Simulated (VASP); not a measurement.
# HgI2 (Cmc2_1) in VASP: single point with PBE+D3(BJ)

Aim: the single point of HgI2 with PBE+D3(BJ).

All numbers are computed with VASP 6.6.1; they aren't measurements. Logs are shortened: lines on timing, memory, paths and dates and some standing lists are left out, and cuts for length are marked.

### 1 The structure

It takes space group Cmc2_1 (No. 36, orthorhombic). Conventional cell: a = 4.563 Å, b = 7.487 Å, c = 13.574 Å, α = 90.00°, β = 90.00°, γ = 90.00°. Hg (site symmetry m) is surrounded by 2 I at 2.68 Å. Around I (site symmetry m) lie 1 Hg at 2.68 Å. Around I (site symmetry m) lie 1 Hg at 2.68 Å.

### 2 Single point, PBE+D3(BJ)

File INCAR:

```
SYSTEM = HgI2
PREC     = Accurate       ! precision mode
ENCUT    = 520            ! plane-wave cutoff, eV
EDIFF    = 1E-6           ! SCF threshold, eV
ISMEAR   = 0              ! smearing method
SIGMA    = 0.02           ! smearing width, eV
LREAL    = .FALSE.        ! projectors in reciprocal space
LASPH    = .TRUE.         ! aspherical terms in the spheres
NELM     = 100            ! most SCF steps
ALGO     = Fast           ! electronic algorithm
ISIF     = 2              ! what is computed and relaxed
LWAVE    = .FALSE.        ! write WAVECAR
LCHARG   = .FALSE.        ! write CHGCAR
GGA      = PE             ! functional
IVDW     = 12             ! dispersion correction
NBANDS   = 35             ! bands
```

File KPOINTS:

```
Automatic mesh
0
G
  8 8 2
  0 0 0
```

File POSCAR:

```
HgI2
1.0
    2.2816118322     -3.7433137738      0.0000000000
    2.2816118322      3.7433137738      0.0000000000
    0.0000000000      0.0000000000     13.5738355362
Hg I
2 4
Direct
    0.3487311405      0.6512688595      0.9962610486
    0.6512688595      0.3487311405      0.4962610486
    0.0892770699      0.9107229301      0.8597992790
    0.9107229301      0.0892770699      0.3597992790
    0.6087026702      0.3912973298      0.1321396724
    0.3912973298      0.6087026702      0.6321396724
```

Potentials or basis: VASP PAW PBE potentials, release 64 (Hg, I).

Launch:

```bash
$ cat potpaw_PBE.64/Hg/POTCAR potpaw_PBE.64/I/POTCAR > POTCAR
$ mpirun -np 1 vasp_std > vasp.out
```

OUTCAR:

```text
SYSTEM = HgI2
   PREC = Accurate
   ENCUT = 520
   EDIFF = 1E-6
   ISMEAR = 0
   LREAL = .FALSE.
   LASPH = .TRUE.
   NELM = 100
   ISIF = 2
   GGA = PE
   IVDW = 12
 IVDW          = 12

 ion  position               nearest neighbor table
   1  0.349  0.651  0.996-   5 2.68   3 2.68   5 3.44   5 3.44   3 3.45   3 3.45
   2  0.651  0.349  0.496-   6 2.68   4 2.68   6 3.44   6 3.44   4 3.45   4 3.45
   3  0.089  0.911  0.860-   1 2.68   1 3.45   1 3.45
   4  0.911  0.089  0.360-   2 2.68   2 3.45   2 3.45
   5  0.609  0.391  0.132-   1 2.68   1 3.44   1 3.44
   6  0.391  0.609  0.632-   2 2.68   2 3.44   2 3.44

  LATTYP: Found a base centered orthorhombic cell.
 ALAT       =     4.5632236644
 B/A-ratio  =     1.6406444431
 C/A-ratio  =     2.9746154330

  Lattice vectors:

 A1 = (   2.2816118322,  -3.7433137738,   0.0000000000)
 A2 = (   2.2816118322,   3.7433137738,   0.0000000000)
 A3 = (   0.0000000000,   0.0000000000,  13.5738355362)

Analysis of symmetry for initial positions (statically):
=====================================================================
 Subroutine PRICEL returns:
 Original cell was already a primitive cell.

 Routine SETGRP: Setting up the symmetry group for a
 base centered orthorhombic supercell.

 Subroutine GETGRP returns: Found  4 space group operations
 (whereof  2 operations were pure point group operations)
 out of a pool of  8 trial point group operations.

The static configuration has the point symmetry C_1h.
 The point group associated with its full space group is C_2v.

Analysis of symmetry for dynamics (positions and initial velocities):
=====================================================================
 Subroutine PRICEL returns:
 Original cell was already a primitive cell.

 Routine SETGRP: Setting up the symmetry group for a
 base centered orthorhombic supercell.

 Subroutine GETGRP returns: Found  4 space group operations
 (whereof  2 operations were pure point group operations)
 out of a pool of  8 trial point group operations.

The dynamic configuration has the point symmetry C_1h.
 The point group associated with its full space group is C_2v.

 Subroutine INISYM returns: Found  4 space group operations
 (whereof  2 operations are pure point group operations),
 and found     1 'primitive' translations

----------------------------------------------------------------------------------------

                                     Primitive cell

  volume of cell :     231.8625

  direct lattice vectors                    reciprocal lattice vectors
     2.281611832 -3.743313774  0.000000000     0.219143324 -0.133571490  0.000000000
     2.281611832  3.743313774  0.000000000     0.219143324  0.133571490  0.000000000
     0.000000000  0.000000000 13.573835536     0.000000000  0.000000000  0.073671145

  length of vectors
     4.383851111  4.383851111 13.573835536     0.256642045  0.256642045  0.073671145

  position of ions in fractional coordinates (direct lattice)
     0.348731140  0.651268860  0.996261049
     0.651268860  0.348731140  0.496261049
     0.089277070  0.910722930  0.859799279
     0.910722930  0.089277070  0.359799279
     0.608702670  0.391297330  0.132139672
     0.391297330  0.608702670  0.632139672

  ion indices of the primitive-cell ions
   primitive index   ion index
                 1           1
                 2           2
                 3           3
                 4           4
                 5           5
                 6           6

----------------------------------------------------------------------------------------

 KPOINTS: Automatic mesh

Automatic generation of k-mesh.
 Grid dimensions read from file:
 generate k-points for:    8    8    2

 Generating k-lattice:

  Cartesian coordinates                     Fractional coordinates (reciprocal lattice)
     0.027392915 -0.016696436  0.000000000     0.125000000  0.000000000  0.000000000
     0.027392915  0.016696436  0.000000000     0.000000000  0.125000000  0.000000000
     0.000000000  0.000000000  0.036835572     0.000000000  0.000000000  0.500000000

  Length of vectors
     0.032080256  0.032080256  0.036835572

  Shift w.r.t. Gamma in fractional coordinates (k-lattice)
     0.000000000  0.000000000  0.000000000

 Subroutine IBZKPT returns following result:
 ===========================================

 Found     42 irreducible k-points:

 Following reciprocal coordinates:
            Coordinates               Weight
  0.000000  0.000000  0.000000      1.000000
  0.125000  0.000000  0.000000      4.000000
  0.250000  0.000000  0.000000      4.000000
  0.375000  0.000000  0.000000      4.000000
  0.500000  0.000000  0.000000      2.000000
  0.125000  0.125000  0.000000      2.000000
[... 16 lines left out ...]
  0.125000  0.000000  0.500000      4.000000
  0.250000  0.000000  0.500000      4.000000
 [... further k-points ...]
   k-points           NKPTS =     42   k-points in BZ     NKDIM =     42   number of bands    NBANDS=     35
   number of dos      NEDOS =    301   number of ions     NIONS =      6
   total plane-waves  NPLWV = 139968
   dimension x,y,z NGX =    36 NGY =   36 NGZ =  108
   dimension x,y,z NGXF=    72 NGYF=   72 NGZF=  216
   ions per type =               2   4
   NGX,Y,Z   is equivalent  to a cutoff of  13.65, 13.65, 13.23 a.u.
   NGXF,Y,Z  is equivalent  to a cutoff of  27.30, 27.30, 26.45 a.u.
 SYSTEM =  HgI2
   PREC   = accura    normal or accurate (medium, high low for compatibility)
   ISTART =      0    job   : 0-new  1-cont  2-samecut
   ICHARG =      2    charge: 1-file 2-atom 10-const
   ISPIN  =      1    spin polarized calculation?
   LNONCOLLINEAR =      F non collinear calculations
   LSORBIT =      F    spin-orbit coupling
   LASPH  =      T    aspherical Exc in radial PAW
   ENCUT  =  520.0 eV  38.22 Ry    6.18 a.u.   8.15  8.15 25.24*2*pi/ulx,y,z
   NELM   =    100;   NELMIN=  2; NELMDL= -5     # of ELM steps
   EDIFF  = 0.1E-05   stopping-criterion for ELM
   LREAL  =      F    real-space projection
   EDIFFG = 0.1E-04   stopping-criterion for IOM
   NSW    =      0    number of steps for IOM
   IBRION =     -1    ionic relax: 0-MD 1-quasi-New 2-CG
   NFREE  =      0    steps in history (QN), initial steepest desc. (CG)
   ISIF   =      2    stress and relaxation
   ISYM   =      2    0-nonsym 1-usesym 2-fastsym
   POTIM  = 0.5000    time-step for ionic-motion
   TEBEG  =    0.0;   TEEND  =   0.0 temperature during run
   PSTRESS=    0.0 pullay stress
   NELECT =      52.0000    total number of electrons
   NUPDOWN=      -1.0000    fix difference up-down
   EMIN   =  10.00;   EMAX   =-10.00  energy-range for DOS
   EFERMI =   0.00;   METHOD = LEGACY
   ISMEAR =     0;   SIGMA  =   0.02  broadening in eV -4-tet -1-fermi 0-gaus
   EFERMI_NEDOS =   21; number of points for ismear=-14 and -15
   IALGO  =     68    algorithm
   IMIX   =      4    mixing-type and parameters
     AMIX     =   0.40;   BMIX     =  1.00
     AMIX_MAG =   1.60;   BMIX_MAG =  1.00
  volume/ion in A,a.u.               =      38.64       260.78
  Fermi-wavevector in a.u.,A,eV,Ry     =   0.994640  1.879596 13.460352  0.989308
  Thomas-Fermi vector in A             =   2.126605
   LORBIT       =      0    0 simple, 1 ext, 2 COOP (PROOUT), +10 PAW based schemes
   GGA     = PE    functional components
   LHFCALC =     F    Hartree Fock is set to
   AEXX    =    0.0000 exact exchange contribution
   IVDW    =    12    specifies the selected vdW correction
   LEPSILON=     F    determine dielectric tensor
   LRPA    =     F    only Hartree local field effects (RPA)
 non-spin polarized calculation
 RMM-DIIS sequential band-by-band and
 Gauss-broadening in eV      SIGMA  =   0.02
  energy-cutoff  :      520.00
  volume of cell :      231.86
 maximum number of plane-waves:      6284
 NGX is ok and might be reduce to    36
   NGX = 17   NGY = 17   NGZ = 51

 number of electron      52.0000000 magnetization

 Free energy of the ion-electron system (eV)
  ---------------------------------------------------
  ext. energy  EPLUGINS =         0.00000000
  ---------------------------------------------------
  free energy    TOTEN  =        -7.98903470 eV

  energy without entropy =       -7.98903470  energy(sigma->0) =       -7.98903470

 E-fermi :   1.7339     XC(G=0):  -8.3064

 val. band max:        1.6385264054   @ k =  -0.2500   0.2500   0.0000
 cond. band min:       3.3404822077   @ k =   0.5000   0.5000   0.0000
 fundamental gap:      1.7019558023
 Fermi energy:         1.7338737939

 k-point     1 :       0.0000    0.0000    0.0000
  band No.  band energies     occupation
      1     -10.6079      2.00000
      2     -10.3308      2.00000
      3     -10.1553      2.00000
      4      -9.7999      2.00000
      5      -4.8994      2.00000
      6      -4.7911      2.00000
[... 27 lines left out ...]
     34       9.0385      0.00000
     35       9.1242      0.00000

 k-point     2 :       0.1250    0.0000    0.0000
  band No.  band energies     occupation
      1     -10.5577      2.00000
      2     -10.2924      2.00000
      3     -10.1288      2.00000
      4      -9.7940      2.00000
      5      -4.8844      2.00000
      6      -4.7732      2.00000
[... 27 lines left out ...]
     34       8.8687      0.00000
     35       9.0160      0.00000

 k-point     3 :       0.2500    0.0000    0.0000
  band No.  band energies     occupation
      1     -10.4285      2.00000
      2     -10.1990      2.00000
      3     -10.0613      2.00000
      4      -9.7830      2.00000
      5      -4.8435      2.00000
      6      -4.7357      2.00000
[... 27 lines left out ...]
     34       8.9754      0.00000
     35       9.1901      0.00000

 k-point     4 :       0.3750    0.0000    0.0000
  band No.  band energies     occupation
      1     -10.2829      2.00000
      2     -10.1073      2.00000
      3      -9.9856      2.00000
      4      -9.7802      2.00000
      5      -4.7957      2.00000
      6      -4.7151      2.00000
[... 27 lines left out ...]
     34       8.9810      0.00000
     35       9.3202      0.00000

 k-point     5 :       0.5000    0.0000    0.0000
  band No.  band energies     occupation
      1     -10.2146      2.00000
      2     -10.0723      2.00000
      3      -9.9495      2.00000
      4      -9.7841      2.00000
      5      -4.7744      2.00000
      6      -4.7158      2.00000
[... 638 lines left out ...]
 k-point    22 :       0.0000    0.0000    0.5000
  band No.  band energies     occupation
      1     -10.5139      2.00000
      2     -10.5139      2.00000
      3      -9.9337      2.00000
      4      -9.9337      2.00000
      5      -4.8412      2.00000
      6      -4.8412      2.00000
[... 27 lines left out ...]
     34       8.9607      0.00000
     35       9.1705      0.00000

 k-point    23 :       0.1250    0.0000    0.5000
  band No.  band energies     occupation
      1     -10.4678      2.00000
      2     -10.4678      2.00000
      3      -9.9192      2.00000
      4      -9.9192      2.00000
      5      -4.8262      2.00000
      6      -4.8262      2.00000
[... 27 lines left out ...]
     34       8.7866      0.00000
     35       9.3149      0.00000

 k-point    24 :       0.2500    0.0000    0.5000
  band No.  band energies     occupation
      1     -10.3503      2.00000
      2     -10.3503      2.00000
      3      -9.8858      2.00000
      4      -9.8858      2.00000
      5      -4.7886      2.00000
      6      -4.7886      2.00000
[... 27 lines left out ...]
     34       8.8651      0.00000
     35       9.1004      0.00000

 [... further k-points ...]

------------------------ aborting loop because EDIFF is reached ----------------------------------------

 Edisp (eV)   -1.87157

 E8    (eV) :    -0.8417

  FORCE on cell =-STRESS in cart. coord.  units (eV):
  Direction    XX          YY          ZZ          XY          YZ          ZX
  --------------------------------------------------------------------------------------
  -------------------------------------------------------------------------------------
  Total       0.02610     0.26033     0.19570     0.00000     0.00000     0.00000
  in kB       0.18033     1.79891     1.35229     0.00000     0.00000     0.00000
  external pressure =        1.11 kB  Pullay stress =        0.00 kB

 VOLUME and BASIS-vectors are now :
 -----------------------------------------------------------------------------
  energy-cutoff  :      520.00
  volume of cell :      231.86
      direct lattice vectors                 reciprocal lattice vectors
     2.281611832 -3.743313774  0.000000000     0.219143324 -0.133571490  0.000000000
     2.281611832  3.743313774  0.000000000     0.219143324  0.133571490  0.000000000
     0.000000000  0.000000000 13.573835536     0.000000000  0.000000000  0.073671145

 POSITION                                       TOTAL-FORCE (eV/Angst)
 -----------------------------------------------------------------------------------
      2.28161      1.13249     13.52308         0.000000     -0.000838      0.001245
      2.28161     -1.13249      6.73617         0.000000      0.000838      0.001245
      2.28161      3.07493     11.67077         0.000000      0.022216     -0.033490
      2.28161     -3.07493      4.88386         0.000000     -0.022216     -0.033490
      2.28161     -0.81382      1.79364         0.000000     -0.024244      0.032245
      2.28161      0.81382      8.58056         0.000000      0.024244      0.032245
 -----------------------------------------------------------------------------------
    total drift:                                0.000000     -0.000000     -0.000738

  FREE ENERGIE OF THE ION-ELECTRON SYSTEM (eV)
  ---------------------------------------------------
  free  energy   TOTEN  =        -9.8606091641 eV

  energy  without entropy=       -9.8606091641  energy(sigma->0) =       -9.86060916
```

Run time: 5.2 min. Hardware: 1 thread of Intel Xeon Platinum 8488C (Sapphire Rapids), shared host; peak memory 0.53 GiB.

Results:

```yaml
Free_energy: -9.8606 eV
Pressure: 0.1 GPa
Largest_force: 0.040 eV/Å
Band_gap_on_the_k_mesh: 1.70 eV, indirect (least direct gap 1.91 eV)
Dispersion_energy_per_atom: -0.312 eV
```

Forces in eV/Å, atoms in the order of the input:
```
Hg   0.000 -0.001  0.001
Hg   0.000  0.001  0.001
I    0.000  0.022 -0.033
I    0.000 -0.022 -0.033
I    0.000 -0.024  0.032
I    0.000  0.024  0.032
```

Caveat: spin-orbit coupling is left out, which moves the levels of the heavy elements.
